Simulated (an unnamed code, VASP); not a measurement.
# Cross-check of InGaSe2 between VASP and the unnamed code, part 2 of 2

One calculation is typed for both programs; each brings its own data sets. How far apart do they land? Of the first pair: The structure shown is the start of the unnamed-code relaxation below; VASP solves that cell, so the two are compared at the walk's first step.

VASP 6.6.1 and the unnamed code.

So far: Starting point; the unnamed code: relaxation, PBE; VASP: single point, PBE, start cell, pair 1.

**3. VASP: single point, PBE, start cell, pair 1 (continued)**

Level of this step: PBE; plane waves and PAW (In_d, Se, Ga_d) (VASP).

Numbers of over 12 decimals in the logs are rounded to 6 here.

OUTCAR, selected parts (step 3):

```text
ion  position               nearest neighbor table
   1  0.667  0.000  0.344-   4 2.41   3 2.58   3 2.58   3 2.58
   2  0.000  0.000  0.235-   4 2.58   4 2.58   4 2.58
   3  0.000  0.000  0.382-   1 2.58   1 2.58   1 2.58
   4  0.667  0.000  0.272-   1 2.41   2 2.58   2 2.58   2 2.58

  LATTYP: Found a hexagonal cell.
 ALAT       =     3.8811648289
 C/A-ratio  =     8.6846651679

 Subroutine GETGRP returns: Found  6 space group operations
 (whereof  6 operations were pure point group operations)

The static configuration has the point symmetry C_3v.

 Found     21 irreducible k-points:

   k-points           NKPTS =     21   k-points in BZ     NKDIM =     21   number of bands    NBANDS=     25

   dimension x,y,z NGX =    48 NGY =   28 NGZ =  224
   dimension x,y,z NGXF=    96 NGYF=   56 NGZF=  448

   ENCUT  =  400.0 eV  29.40 Ry    5.42 a.u.  10.96  6.33 54.97*2*pi/ulx,y,z

   NELECT =      38.0000    total number of electrons

 k-points in reciprocal lattice and weights: Automatic mesh
   0.00000000  0.00000000  0.00000000       0.006
   0.07692308 -0.00000000  0.00000000       0.036
   0.15384615  0.00000000  0.00000000       0.036
   0.23076923  0.00000000  0.00000000       0.036
   0.30769231  0.00000000  0.00000000       0.036
   0.38461538  0.00000000  0.00000000       0.036
   0.46153846 -0.00000000  0.00000000       0.036
   0.00000000  0.07692308  0.00000000       0.036
   0.30769231  0.07692308  0.00000000       0.071
[...]
-0.15384615  0.23076923  0.00000000       0.036
   0.00000000  0.30769231  0.00000000       0.036

 dipolmoment           0.000000      0.000000     -0.019275 electrons x Angstroem

 average (electrostatic) potential at core
       1-104.4342       2 -61.1238       3 -61.2957       4 -73.4772

 E-fermi :  -2.7506

 k-point     1 :       0.0000    0.0000    0.0000
  band No.  band energies     occupation
    ...
     15      -4.2500      2.00000
     16      -4.2500      2.00000
     17      -3.9666      2.00000
     18      -3.9666      2.00000
     19      -3.9057      2.00000
     20      -1.8254      0.00000
     21      -0.6764      0.00000
     22       0.9621      0.00000
     23       0.9621      0.00000
     24       1.6631      0.00000
    ...

 k-point     2 :       0.0769   -0.0000    0.0000
  band No.  band energies     occupation
    ...
     15      -4.6750      2.00000
     16      -4.3955      2.00000
     17      -4.3373      2.00000
     18      -4.0454      2.00000
     19      -3.8439      2.00000
     20      -1.4443      0.00000
     21      -0.3196      0.00000
     22       0.6507      0.00000
     23       1.0394      0.00000
     24       1.7274      0.00000
    ...

 k-point     3 :       0.1538    0.0000    0.0000
  band No.  band energies     occupation
    ...
     15      -5.4719      2.00000
     16      -5.0996      2.00000
     17      -4.5638      2.00000
     18      -4.2469      2.00000
     19      -3.8355      2.00000
     20      -0.9045      0.00000
     21      -0.2403      0.00000
     22       0.7434      0.00000
     23       1.2023      0.00000
     24       1.7655      0.00000
    ...

  Total        1.3388548      1.3388555      4.8380123      0.0000003      0.0000000     -0.0000000
  in kB        4.8783609      4.8783634     17.6281780      0.0000013      0.0000000     -0.0000000
  external PRESSURE =       9.1283008 kB  Pullay stress =       0.0000000 kB

  energy-cutoff  :      400.00
  volume of cell :      439.71
      direct lattice vectors                 reciprocal lattice vectors
     6.722375000  0.000000000  0.000000000     0.148756950 -0.257654568  0.000000000
     3.361188000  1.940583000  0.000000000     0.000000000  0.515309059  0.000000000
     0.000000000  0.000000000 33.706617000     0.000000000  0.000000000  0.029667765

 POSITION                                       TOTAL-FORCE (eV/Angst)
 -----------------------------------------------------------------------------------
      4.48158      0.00000     11.59316         0.000000      0.000000      1.002190
      0.00000      0.00000      7.91120        -0.000000     -0.000000      0.770840
      0.00000      0.00000     12.86450        -0.000000      0.000000      0.945422
      4.48158      0.00000      9.18254         0.000000      0.000000     -2.718452
 -----------------------------------------------------------------------------------
    total drift:                               -0.000557     -0.000017      0.000172

  FREE ENERGIE OF THE ION-ELECTRON SYSTEM (eV)
  ---------------------------------------------------
  free  energy   TOTEN  =       -14.2806618592 eV

  energy  without entropy=      -14.2806618590  energy(sigma->0) =      -14.28066186

 vacuum level on the upper side and lower side of the slab         2.038         2.305

 total charge
# of ion       s       p       d       tot
------------------------------------------
    1        0.873   0.795   9.901  11.569
    2        1.473   2.294   0.022   3.790
    3        1.469   2.384   0.027   3.880
    4        0.913   0.702   9.977  11.591
--------------------------------------------------
tot          4.729   6.174  19.928  30.831

[... 3 further parts left out ...]
```

**4. Differences**

Known differences besides the potentials themselves: the unnamed code cuts the interaction across the vacuum, VASP repeats the sheet with a dipole correction (LDIPOL); the data sets hold 58 valence electrons in the unnamed code (on its default PAW (the set named soft_2) files) and 38 in VASP; the cutoff is 420 eV in the unnamed code and 400 eV in VASP. Total energies have different zeros and are not compared.

Forces (eV/Å; atoms numbered as in POSCAR):

```csv
atom,"unnamed code x, y, z","VASP x, y, z"
In1,"0.000, 0.000, 1.015","0.000, 0.000, 1.002"
Se2,"0.000, 0.000, 0.788","0.000, 0.000, 0.771"
Se3,"0.000, 0.000, 0.925","0.000, 0.000, 0.945"
Ga4,"0.000, 0.000, -2.728","0.000, 0.000, -2.718"
```

The forces differ by 9.0 meV/Å r.m.s., which is 1.0 % of the r.m.s. force of 0.907 eV/Å (both taken over all components). Where the cell holds vacuum, a pressure given here is an average over it and none of the material.

**5. The unnamed code: relaxation, PBE**

This run makes the geometry at which the two programs are then compared.

The structure compared here is the end of the unnamed-code relaxation.

This is the run of step 2 again, met here at its other cell.

**6. VASP: single point, PBE, relaxed cell, pair 2**

The same cell, functional, mesh and smearing now go to VASP, with its own data sets.

INCAR

```
SYSTEM = InGaSe2
PREC = Accurate
ENCUT = 400
EDIFF = 1E-06
NELM = 120
ISMEAR = -1
SIGMA = 0.05
LREAL = .FALSE.
ALGO = Normal
GGA = PE
NBANDS = 25
LORBIT = 11
LWAVE = .FALSE.
LCHARG = .FALSE.
ISIF = 2
LDIPOL = .TRUE.
IDIPOL = 3
DIPOL = 0.5 0.5 0.308
LVHAR = .TRUE.
LASPH = .TRUE.
GGA_COMPAT = .FALSE.
EFERMI = MIDGAP
NELMDL = -8
KPAR = 2
```

POSCAR

```
InGaSe2
1.0
    6.8274674406     -0.0000000088      0.0000000000
    3.4137337229      1.9709200780      0.0000000000
    0.0000000000      0.0000000000     33.7066174747
In Se Ga
1 2 1
Direct
    0.6666666667      0.0000000000      0.3458669420
    0.0000000000      0.0000000000      0.2338222857
    0.0000000000      0.0000000000      0.3858317715
    0.6666666667      0.0000000000      0.2672161639
```

KPOINTS

```
Automatic mesh
0
Gamma
13 13 1
0 0 0
```

Potentials, in the order of the species: In_d, Se and Ga_d (PBE family, release 64).

Run with:

```sh
$ mpirun -np 2 vasp_std
```

Output:

```text
[... set-up lines as in an earlier step ...]
 entering main loop
       N       E                     dE             d eps       ncg     rms          rms(c)
DAV:   1     0.254531350119E+03    0.25453E+03   -0.13781E+04  1218   0.997E+02
DAV:   2     0.152630017642E+02   -0.23927E+03   -0.23484E+03  1284   0.258E+02
DAV:   3    -0.138131617955E+02   -0.29076E+02   -0.28887E+02  1335   0.105E+02
DAV:   4    -0.149402603585E+02   -0.11271E+01   -0.11253E+01  1427   0.251E+01
[...]
DAV:  23    -0.145937470461E+02   -0.36576E-05   -0.15316E-07   888   0.117E-03    0.354E-04
DAV:  24    -0.145937482029E+02   -0.11568E-05   -0.18170E-08   840   0.838E-04    0.136E-04
DAV:  25    -0.145937488885E+02   -0.68565E-06   -0.95051E-09   784   0.573E-04
   1 F= -.14593749E+02 E0= -.14593749E+02  d E =-.941657E-07
```

Parts of OUTCAR (step 6):

```text
  Total       -0.0018351     -0.0018351     -0.0252096     -0.0000000      0.0000000     -0.0000000
  in kB       -0.0064822     -0.0064822     -0.0890496     -0.0000000      0.0000000     -0.0000000
  external PRESSURE =      -0.0340047 kB  Pullay stress =       0.0000000 kB

 POSITION                                       TOTAL-FORCE (eV/Angst)
 -----------------------------------------------------------------------------------
      4.55164     -0.00000     11.65800         0.000000     -0.000000     -0.018446
      0.00000      0.00000      7.88136         0.000000      0.000000     -0.021078
      0.00000      0.00000     13.00508        -0.000000      0.000000      0.021348
      4.55164     -0.00000      9.00695        -0.000000     -0.000000      0.018177
 -----------------------------------------------------------------------------------
    total drift:                                0.000002     -0.000002     -0.001552

  FREE ENERGIE OF THE ION-ELECTRON SYSTEM (eV)
  ---------------------------------------------------
  free  energy   TOTEN  =       -14.5937488885 eV

  energy  without entropy=      -14.5937487943  energy(sigma->0) =      -14.59374884

[... 1 part as in an earlier step ...]

[... 2 further parts left out ...]
[key lines of the parts left out:]
E-fermi :  -3.0080
```

**7. Side by side**

What differs besides the data sets and the points named for the pairs above, as far as they apply: the data sets hold 58 valence electrons in the unnamed code (on its default PAW (the set named soft_2) files) and 38 in VASP. Total energies have different zeros and are not compared.

Compared:

```
              quantity  unnamed  VASP  difference
gap on the k mesh (eV)   1.390  1.375      +0.015
```

The largest component of a force difference here is 22 meV/Å. A gap on the mesh is an upper bound, since the band edges may lie between its points. Where the cell holds vacuum, a pressure given here is an average over it and none of the material.

**8. Summary of results**

```json
{
  "r.m.s. force difference (single point, PBE, start cell, pair 1)": "0.99 % of the r.m.s. force",
  "difference in gap on the k mesh (single point, PBE, relaxed cell, pair 2)": "0.015 eV",
  "r.m.s. force difference (single point, PBE, relaxed cell, pair 2)": "9.9 meV/Å"
}
```

**Reading.** The r.m.s. force difference is 9.9 meV/Å (single point, PBE, relaxed cell, pair 2), within the 12 meV/Å picked in this series as the mark of a large difference. The data sets hold unlike numbers of valence electrons (58 in the unnamed code and 38 in VASP), so part of the differences may come from the potentials. How closely two codes agree says nothing of how well the functional describes the real material.

[Lines on the potential files, build, host, timing and source positions are cut from VASP's logs without a mark.]

[Logs are printed without paths, hosts, clocks, repeated set-up lines and the standing remarks that a program may print on its own settings, such as how far it seeks lower states.]

[Hosts, paths, dates, database ids (printed as entryN), source tags and the programs' standing remarks are cut or masked in the printed files.]

[VASP runs that did not converge can be left out without a line of their own.]
